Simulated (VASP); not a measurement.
# Ta3Ru2 (P4mm) in VASP: a series of runs, part 2 of 2

VASP 6.6.1. Earlier steps stand in the parts before.

### 4 Single point, PBEsol (the distance across one plane changed)

File INCAR:

```
ALGO     = Normal         # electronic algorithm
EDIFF    = 1E-6           # SCF threshold, eV
ENCUT    = 500            # plane-wave cutoff, eV
GGA      = PS             # functional
GGA_COMPAT= F            
ISIF     = 2              # what is computed and relaxed
ISMEAR   = 0              # smearing method
LASPH    = T              # aspherical terms in the spheres
LCHARG   = T              # write CHGCAR
LELF     = T              # ELF
LREAL    = F              # projectors in reciprocal space
LVHAR    = T            
LWAVE    = F              # write WAVECAR
NBANDS   = 72             # bands
NELM     = 120            # most SCF steps
PREC     = Accurate       # precision mode
SIGMA    = 0.15           # smearing width, eV
```

File KPOINTS:

```
k-points
0
Gamma
  12 12 3
```

File POSCAR:

```
Ta3Ru2
1.0
   -3.1889496264      0.0000000000      0.0000000000
    0.0000000000     -3.1889496264      0.0000000000
    0.0000000000      0.0000000000     16.1359032188
Ta Ru
6 4
Direct
    1.0000000000      0.0000000000      0.8166903311
    1.0000000000      0.0000000000      0.0507702859
    1.0000000000      1.0000000000      0.2445328281
    1.0000000000      1.0000000000      0.4337303085
    1.0000000000      1.0000000000      0.6229277889
    0.5000000000      0.5000000000      0.9182369087
    0.5000000000      0.5000000000      0.1515234082
    0.5000000000      0.5000000000      0.3393406224
    0.5000000000      0.5000000000      0.5281199946
    0.5000000000      0.5000000000      0.7159372088
```

Potentials or basis: VASP PAW PBE potentials, release 64 (Ta_pv, Ru_pv).

Started as:

```bash
$ cat potpaw_PBE.64/Ta_pv/POTCAR potpaw_PBE.64/Ru_pv/POTCAR > POTCAR
$ mpirun -np 1 vasp_std > vasp.out
```

OUTCAR:

```text
EDIFF = 1E-6
   ENCUT = 500
   GGA = PS
   ISIF = 2
   ISMEAR = 0
   LASPH = T
   LREAL = F
   NELM = 120
   PREC = Accurate

 ion  position               nearest neighbor table
   1  0.000  0.000  0.817-  10 2.78  10 2.78  10 2.78  10 2.78   6 2.79   6 2.79   6 2.79   6 2.79
                             5 3.13
   2  0.000  0.000  0.051-   7 2.78   7 2.78   7 2.78   7 2.78   6 3.11   6 3.11   6 3.11   6 3.11
                             3 3.13
   3  0.000  0.000  0.245-   7 2.71   7 2.71   7 2.71   7 2.71   8 2.72   8 2.72   8 2.72   8 2.72
                             4 3.05   2 3.13
   4  0.000  0.000  0.434-   9 2.72   9 2.72   9 2.72   9 2.72   8 2.72   8 2.72   8 2.72   8 2.72
                             5 3.05   3 3.05
   5  0.000  0.000  0.623-  10 2.71  10 2.71  10 2.71  10 2.71   9 2.72   9 2.72   9 2.72   9 2.72
                             4 3.05   1 3.13
   6  0.500  0.500  0.918-   1 2.79   1 2.79   1 2.79   1 2.79   2 3.11   2 3.11   2 3.11   2 3.11
                            10 3.26
   7  0.500  0.500  0.152-   3 2.71   3 2.71   3 2.71   3 2.71   2 2.78   2 2.78   2 2.78   2 2.78
                             8 3.03
   8  0.500  0.500  0.339-   4 2.72   4 2.72   4 2.72   4 2.72   3 2.72   3 2.72   3 2.72   3 2.72
                             7 3.03   9 3.05
   9  0.500  0.500  0.528-   4 2.72   4 2.72   4 2.72   4 2.72   5 2.72   5 2.72   5 2.72   5 2.72
                            10 3.03   8 3.05
  10  0.500  0.500  0.716-   5 2.71   5 2.71   5 2.71   5 2.71   1 2.78   1 2.78   1 2.78   1 2.78
                             9 3.03   6 3.26

  LATTYP: Found a simple tetragonal cell.
 ALAT       =     3.1889496264
 C/A-ratio  =     5.0599429622

  Lattice vectors:

 A1 = (  -3.1889496264,   0.0000000000,   0.0000000000)
 A2 = (   0.0000000000,  -3.1889496264,   0.0000000000)
 A3 = (   0.0000000000,   0.0000000000,  16.1359032188)

Analysis of symmetry for initial positions (statically):
=====================================================================
 Subroutine PRICEL returns:
 Original cell was already a primitive cell.

 Routine SETGRP: Setting up the symmetry group for a
 simple tetragonal supercell.

 Subroutine GETGRP returns: Found  8 space group operations
[... 166 lines left out ...]
  energy-cutoff  :      500.00
  volume of cell :      164.09
 maximum number of plane-waves:      4224
 NGX is ok and might be reduce to    24
   NGX = 11   NGY = 11   NGZ = 59

 number of electron     121.9999976 magnetization

 Free energy of the ion-electron system (eV)
  ---------------------------------------------------
  ext. energy  EPLUGINS =         0.00000000
  ---------------------------------------------------
  free energy    TOTEN  =      -117.89794798 eV

  energy without entropy =     -117.77924216  energy(sigma->0) =     -117.83859507

 E-fermi :   8.4424     XC(G=0): -13.1867

 val. band max:        8.4418059118   @ k =   0.1667   0.0000   0.0000
 cond. band min:       8.4488467310   @ k =   0.5000   0.0833   0.3333
 fundamental gap:      0.0070408192
 Fermi energy:         8.4424088920

 k-point     1 :       0.0000    0.0000    0.0000
  band No.  band energies     occupation
      1     -34.7868      2.00000
      2     -34.7183      2.00000
      3     -34.7036      2.00000
      4     -34.7036      2.00000
      5     -34.6898      2.00000
      6     -34.6898      2.00000
[... 1789 lines left out ...]
     71      10.7534      0.00000
     72      11.3814      0.00000

 [... further k-points ...]

------------------------ aborting loop because EDIFF is reached ----------------------------------------

  FORCE on cell =-STRESS in cart. coord.  units (eV):
  Direction    XX          YY          ZZ          XY          YZ          ZX
  --------------------------------------------------------------------------------------
  -------------------------------------------------------------------------------------
  Total       -4.5408964     -4.5408964     -5.5597252      0.0000000      0.0000000     -0.0000000
  in kB      -44.3367216    -44.3367216    -54.2844337      0.0000000      0.0000000     -0.0000000
  external PRESSURE =     -47.6526256 kB  Pullay stress =       0.0000000 kB

 VOLUME and BASIS-vectors are now :
 -----------------------------------------------------------------------------
  energy-cutoff  :      500.00
  volume of cell :      164.09
      direct lattice vectors                 reciprocal lattice vectors
    -3.188949626  0.000000000  0.000000000    -0.313582877  0.000000000  0.000000000
     0.000000000 -3.188949626  0.000000000     0.000000000 -0.313582877  0.000000000
     0.000000000  0.000000000 16.135903219     0.000000000  0.000000000  0.061973599

 POSITION                                       TOTAL-FORCE (eV/Angst)
 -----------------------------------------------------------------------------------
      0.00000      0.00000     13.17804        -0.000000     -0.000000     -0.331338
      0.00000      0.00000      0.81922        -0.000000     -0.000000     -1.822534
      0.00000      0.00000      3.94576        -0.000000     -0.000000     -0.108495
      0.00000      0.00000      6.99863         0.000000     -0.000000      0.120099
      0.00000      0.00000     10.05150        -0.000000     -0.000000     -0.060387
     -1.59447     -1.59447     14.81658        -0.000000      0.000000      2.496344
     -1.59447     -1.59447      2.44497         0.000000     -0.000000     -0.398701
     -1.59447     -1.59447      5.47557        -0.000000      0.000000     -0.036213
     -1.59447     -1.59447      8.52169        -0.000000     -0.000000     -0.058198
     -1.59447     -1.59447     11.55229        -0.000000     -0.000000      0.199423
 -----------------------------------------------------------------------------------
    total drift:                               -0.000000      0.000000      0.000260

  FREE ENERGIE OF THE ION-ELECTRON SYSTEM (eV)
  ---------------------------------------------------
  free  energy   TOTEN  =      -117.8979479841 eV

  energy  without entropy=     -117.7792421559  energy(sigma->0) =     -117.83859507
```

OSZICAR:

```text
N       E                     dE             d eps       ncg     rms          rms(c)
DAV:   1     0.143703049975E+04    0.14370E+04   -0.68193E+04  8064   0.177E+03
DAV:   2    -0.476223468146E+02   -0.14847E+04   -0.14524E+04  8384   0.564E+02
DAV:   3    -0.121995802411E+03   -0.74373E+02   -0.71245E+02 10072   0.112E+02
[... 16 lines left out ...]
DAV:  20    -0.117897954396E+03    0.38561E-05   -0.14519E-04 10760   0.519E-02    0.280E-02
DAV:  21    -0.117897950242E+03    0.41540E-05   -0.45006E-05 10480   0.314E-02    0.199E-02
DAV:  22    -0.117897949926E+03    0.31649E-06   -0.30786E-05  9520   0.240E-02    0.930E-03
DAV:  23    -0.117897948372E+03    0.15542E-05   -0.65685E-06  8520   0.973E-03    0.510E-03
DAV:  24    -0.117897947984E+03    0.38761E-06   -0.90809E-07  5584   0.496E-03
   1 F= -.11789795E+03 E0= -.11783860E+03  d E =-.118706E+00
```

stdout:

```text
POSCAR found type information on POSCAR TaRu
 POSCAR found :  2 types and      10 ions
 scaLAPACK will be used
 -----------------------------------------------------------------------------
|                                                                             |
|                                                                             |
|     You enforced a specific xc type in the INCAR file but a different       |
|     I HOPE YOU KNOW WHAT YOU ARE DOING!                                     |
|                                                                             |
 -----------------------------------------------------------------------------

 LDA part: xc-table for (Slater+PW92), standard interpolation
 POSCAR, INCAR and KPOINTS ok, starting setup
 FFT: planning ... GRIDC
 FFT: planning ... GRID_SOFT
 FFT: planning ... GRID
 WAVECAR not read
 entering main loop
```

Run time: 9.3 min. Hardware: 1 thread of Intel Xeon 6975P-C (Granite Rapids), shared host; peak memory 0.56 GiB.

What came out:

```yaml
Free_energy: -117.8979 eV
Pressure: -4.8 GPa
Largest_force: 2.496 eV/Å
Band_gap_on_the_k_mesh: zero (bands 61 and 62 overlap by 0.66 eV)
```

Forces in eV/Å, atoms in the order of the input:
```
Ta   0.000  0.000 -0.331
Ta   0.000  0.000 -1.823
Ta   0.000  0.000 -0.108
Ta   0.000  0.000  0.120
Ta   0.000  0.000 -0.060
Ta   0.000  0.000  2.496
Ru   0.000  0.000 -0.399
Ru   0.000  0.000 -0.036
Ru   0.000  0.000 -0.058
Ru   0.000  0.000  0.199
```

Caveat: the cell differs from its parent crystal (the distance across one plane changed); the cell stands under tension; the PAW data sets were made with another functional, which shifts forces and pressure a little; spin-orbit coupling is left out, which moves the levels of the heavy elements.

### 5 Single point, PBEsol (the distance across one plane changed)

File INCAR:

```
PREC = Accurate
ENCUT = 500
EDIFF = 1E-6
ISMEAR = 0
SIGMA = 0.15
LREAL = F
LASPH = T
NELM = 120
ALGO = Normal
ISIF = 2
LWAVE = F
LCHARG = F
GGA = PS
NBANDS = 72
GGA_COMPAT = F
```

File KPOINTS:

```
regular mesh
0
Gamma
  12 12 3
```

File POSCAR:

```
Ta3Ru2
1.0
   -3.1889496264      0.0000000000      0.0000000000
    0.0000000000     -3.1889496264      0.0000000000
    0.0000000000      0.0000000000     20.1359032188
Ta Ru
6 4
Direct
    1.0000000000      0.0000000000      0.6544546822
    1.0000000000      0.0000000000      0.0406847614
    1.0000000000      1.0000000000      0.1959563475
    1.0000000000      1.0000000000      0.3475697218
    1.0000000000      1.0000000000      0.4991830962
    0.5000000000      0.5000000000      0.7358290179
    0.5000000000      0.5000000000      0.1214232619
    0.5000000000      0.5000000000      0.2719305601
    0.5000000000      0.5000000000      0.4232088835
    0.5000000000      0.5000000000      0.5737161818
```

Potentials or basis: VASP PAW PBE potentials, release 64 (Ta_pv, Ru_pv).

Started as:

```bash
$ cat potpaw_PBE.64/Ta_pv/POTCAR potpaw_PBE.64/Ru_pv/POTCAR > POTCAR
$ mpirun -np 1 vasp_std > vasp.out
```

OUTCAR:

```text
PREC = Accurate
   ENCUT = 500
   EDIFF = 1E-6
   ISMEAR = 0
   LREAL = F
   LASPH = T
   NELM = 120
   ISIF = 2
   GGA = PS

 ion  position               nearest neighbor table
   1  0.000  0.000  0.654-  10 2.78  10 2.78  10 2.78  10 2.78   6 2.79   6 2.79   6 2.79   6 2.79
                             5 3.13
   2  0.000  0.000  0.041-   7 2.78   7 2.78   7 2.78   7 2.78   3 3.13
   3  0.000  0.000  0.196-   7 2.71   7 2.71   7 2.71   7 2.71   8 2.72   8 2.72   8 2.72   8 2.72
                             4 3.05   2 3.13
   4  0.000  0.000  0.348-   8 2.72   8 2.72   8 2.72   8 2.72   9 2.72   9 2.72   9 2.72   9 2.72
                             3 3.05   5 3.05
   5  0.000  0.000  0.499-  10 2.71  10 2.71  10 2.71  10 2.71   9 2.72   9 2.72   9 2.72   9 2.72
[... 2031 lines left out ...]
 VOLUME and BASIS-vectors are now :
 -----------------------------------------------------------------------------
  energy-cutoff  :      500.00
  volume of cell :      204.77
      direct lattice vectors                 reciprocal lattice vectors
    -3.188949626  0.000000000  0.000000000    -0.313582877  0.000000000  0.000000000
     0.000000000 -3.188949626  0.000000000     0.000000000 -0.313582877  0.000000000
     0.000000000  0.000000000 20.135903219     0.000000000  0.000000000  0.049662535

 POSITION                                       TOTAL-FORCE (eV/Angst)
 -----------------------------------------------------------------------------------
      0.00000      0.00000     13.17804         0.000000     -0.000000      0.113975
      0.00000      0.00000      0.81922         0.000000     -0.000000      1.046776
      0.00000      0.00000      3.94576         0.000000     -0.000000     -0.510777
      0.00000      0.00000      6.99863         0.000000     -0.000000      0.246136
      0.00000      0.00000     10.05150        -0.000000     -0.000000      0.070546
     -1.59447     -1.59447     14.81658         0.000000     -0.000000     -0.140882
     -1.59447     -1.59447      2.44497         0.000000     -0.000000     -0.771281
     -1.59447     -1.59447      5.47557         0.000000      0.000000     -0.011799
     -1.59447     -1.59447      8.52169         0.000000     -0.000000     -0.050373
     -1.59447     -1.59447     11.55229         0.000000      0.000000      0.007678
 -----------------------------------------------------------------------------------
    total drift:                               -0.000000      0.000000      0.000515

  FREE ENERGIE OF THE ION-ELECTRON SYSTEM (eV)
  ---------------------------------------------------
  free  energy   TOTEN  =      -113.8260380625 eV

  energy  without entropy=     -113.6626360803  energy(sigma->0) =     -113.74433707
```

OSZICAR:

```text
N       E                     dE             d eps       ncg     rms          rms(c)
DAV:   1     0.141587326889E+04    0.14159E+04   -0.69168E+04  8072   0.171E+03
[... 17 lines left out ...]
DAV:  19    -0.113827378131E+03    0.94989E-02   -0.51167E-02 10344   0.887E-01    0.350E-01
DAV:  20    -0.113826385692E+03    0.99244E-03   -0.13065E-02 10520   0.375E-01    0.329E-01
DAV:  21    -0.113826071108E+03    0.31458E-03   -0.33396E-03 10320   0.205E-01    0.833E-02
DAV:  22    -0.113826040325E+03    0.30782E-04   -0.55105E-04 10160   0.100E-01    0.343E-02
DAV:  23    -0.113826041455E+03   -0.11297E-05   -0.13414E-04 10912   0.448E-02    0.288E-02
DAV:  24    -0.113826038239E+03    0.32165E-05   -0.25795E-05  9288   0.213E-02    0.126E-02
DAV:  25    -0.113826038062E+03    0.17618E-06   -0.75185E-06  8456   0.110E-02
   1 F= -.11382604E+03 E0= -.11374434E+03  d E =-.163402E+00
```

stdout:

```text
POSCAR found type information on POSCAR TaRu
 POSCAR found :  2 types and      10 ions
 scaLAPACK will be used
 -----------------------------------------------------------------------------
|                                                                             |
|                                                                             |
|     You enforced a specific xc type in the INCAR file but a different       |
|     I HOPE YOU KNOW WHAT YOU ARE DOING!                                     |
|                                                                             |
 -----------------------------------------------------------------------------

 LDA part: xc-table for (Slater+PW92), standard interpolation
 POSCAR, INCAR and KPOINTS ok, starting setup
 FFT: planning ... GRIDC
 FFT: planning ... GRID_SOFT
 FFT: planning ... GRID
 WAVECAR not read
 entering main loop
```

Wall time 14 min (1 thread of Oxide Virtual Turin-like, shared host); peak memory 0.63 GiB.

What came out:

```yaml
Free_energy: -113.8260 eV
Pressure: -5.5 GPa
Largest_force: 1.047 eV/Å
Band_gap_on_the_k_mesh: zero (bands 61 and 62 overlap by 0.40 eV)
```

Forces in eV/Å, atoms in the order of the input:
```
Ta   0.000  0.000  0.114
Ta   0.000  0.000  1.047
Ta   0.000  0.000 -0.511
Ta   0.000  0.000  0.246
Ta   0.000  0.000  0.071
Ta   0.000  0.000 -0.141
Ru   0.000  0.000 -0.771
Ru   0.000  0.000 -0.012
Ru   0.000  0.000 -0.050
Ru   0.000  0.000  0.008
```

Caveat: the cell differs from its parent crystal (the distance across one plane changed); the cell stands under tension; the PAW data sets were made with another functional, which shifts forces and pressure a little; spin-orbit coupling is left out, which moves the levels of the heavy elements.

### 6 The runs side by side

```tsv
cell	gap on the mesh (eV)	pressure (GPa)	largest force (eV/Å)
a = 3.189, b = 3.189, c = 17.136 Å, 10 atoms	none	-7.2	2.14
a = 3.189, b = 3.189, c = 16.636 Å, 10 atoms	none	-6.7	2.75
a = 3.189, b = 3.189, c = 16.136 Å, 10 atoms	none	-4.8	2.50
a = 3.189, b = 3.189, c = 20.136 Å, 10 atoms	none	-5.5	1.05
```

Alike in all rows: task single point; level PBEsol; potentials or basis VASP PAW PBE potentials, release 64 (Ta_pv, Ru_pv); no spin polarisation; k mesh 12 × 12 × 3; cutoff (eV) 500; smearing gaussian 0.15 eV.

Caveats: the cell stands under tension; the PAW data sets were made with another functional, which shifts forces and pressure a little; spin-orbit coupling is left out, which moves the levels of the heavy elements.

Absolute energies hang on the potentials; compare differences alone.
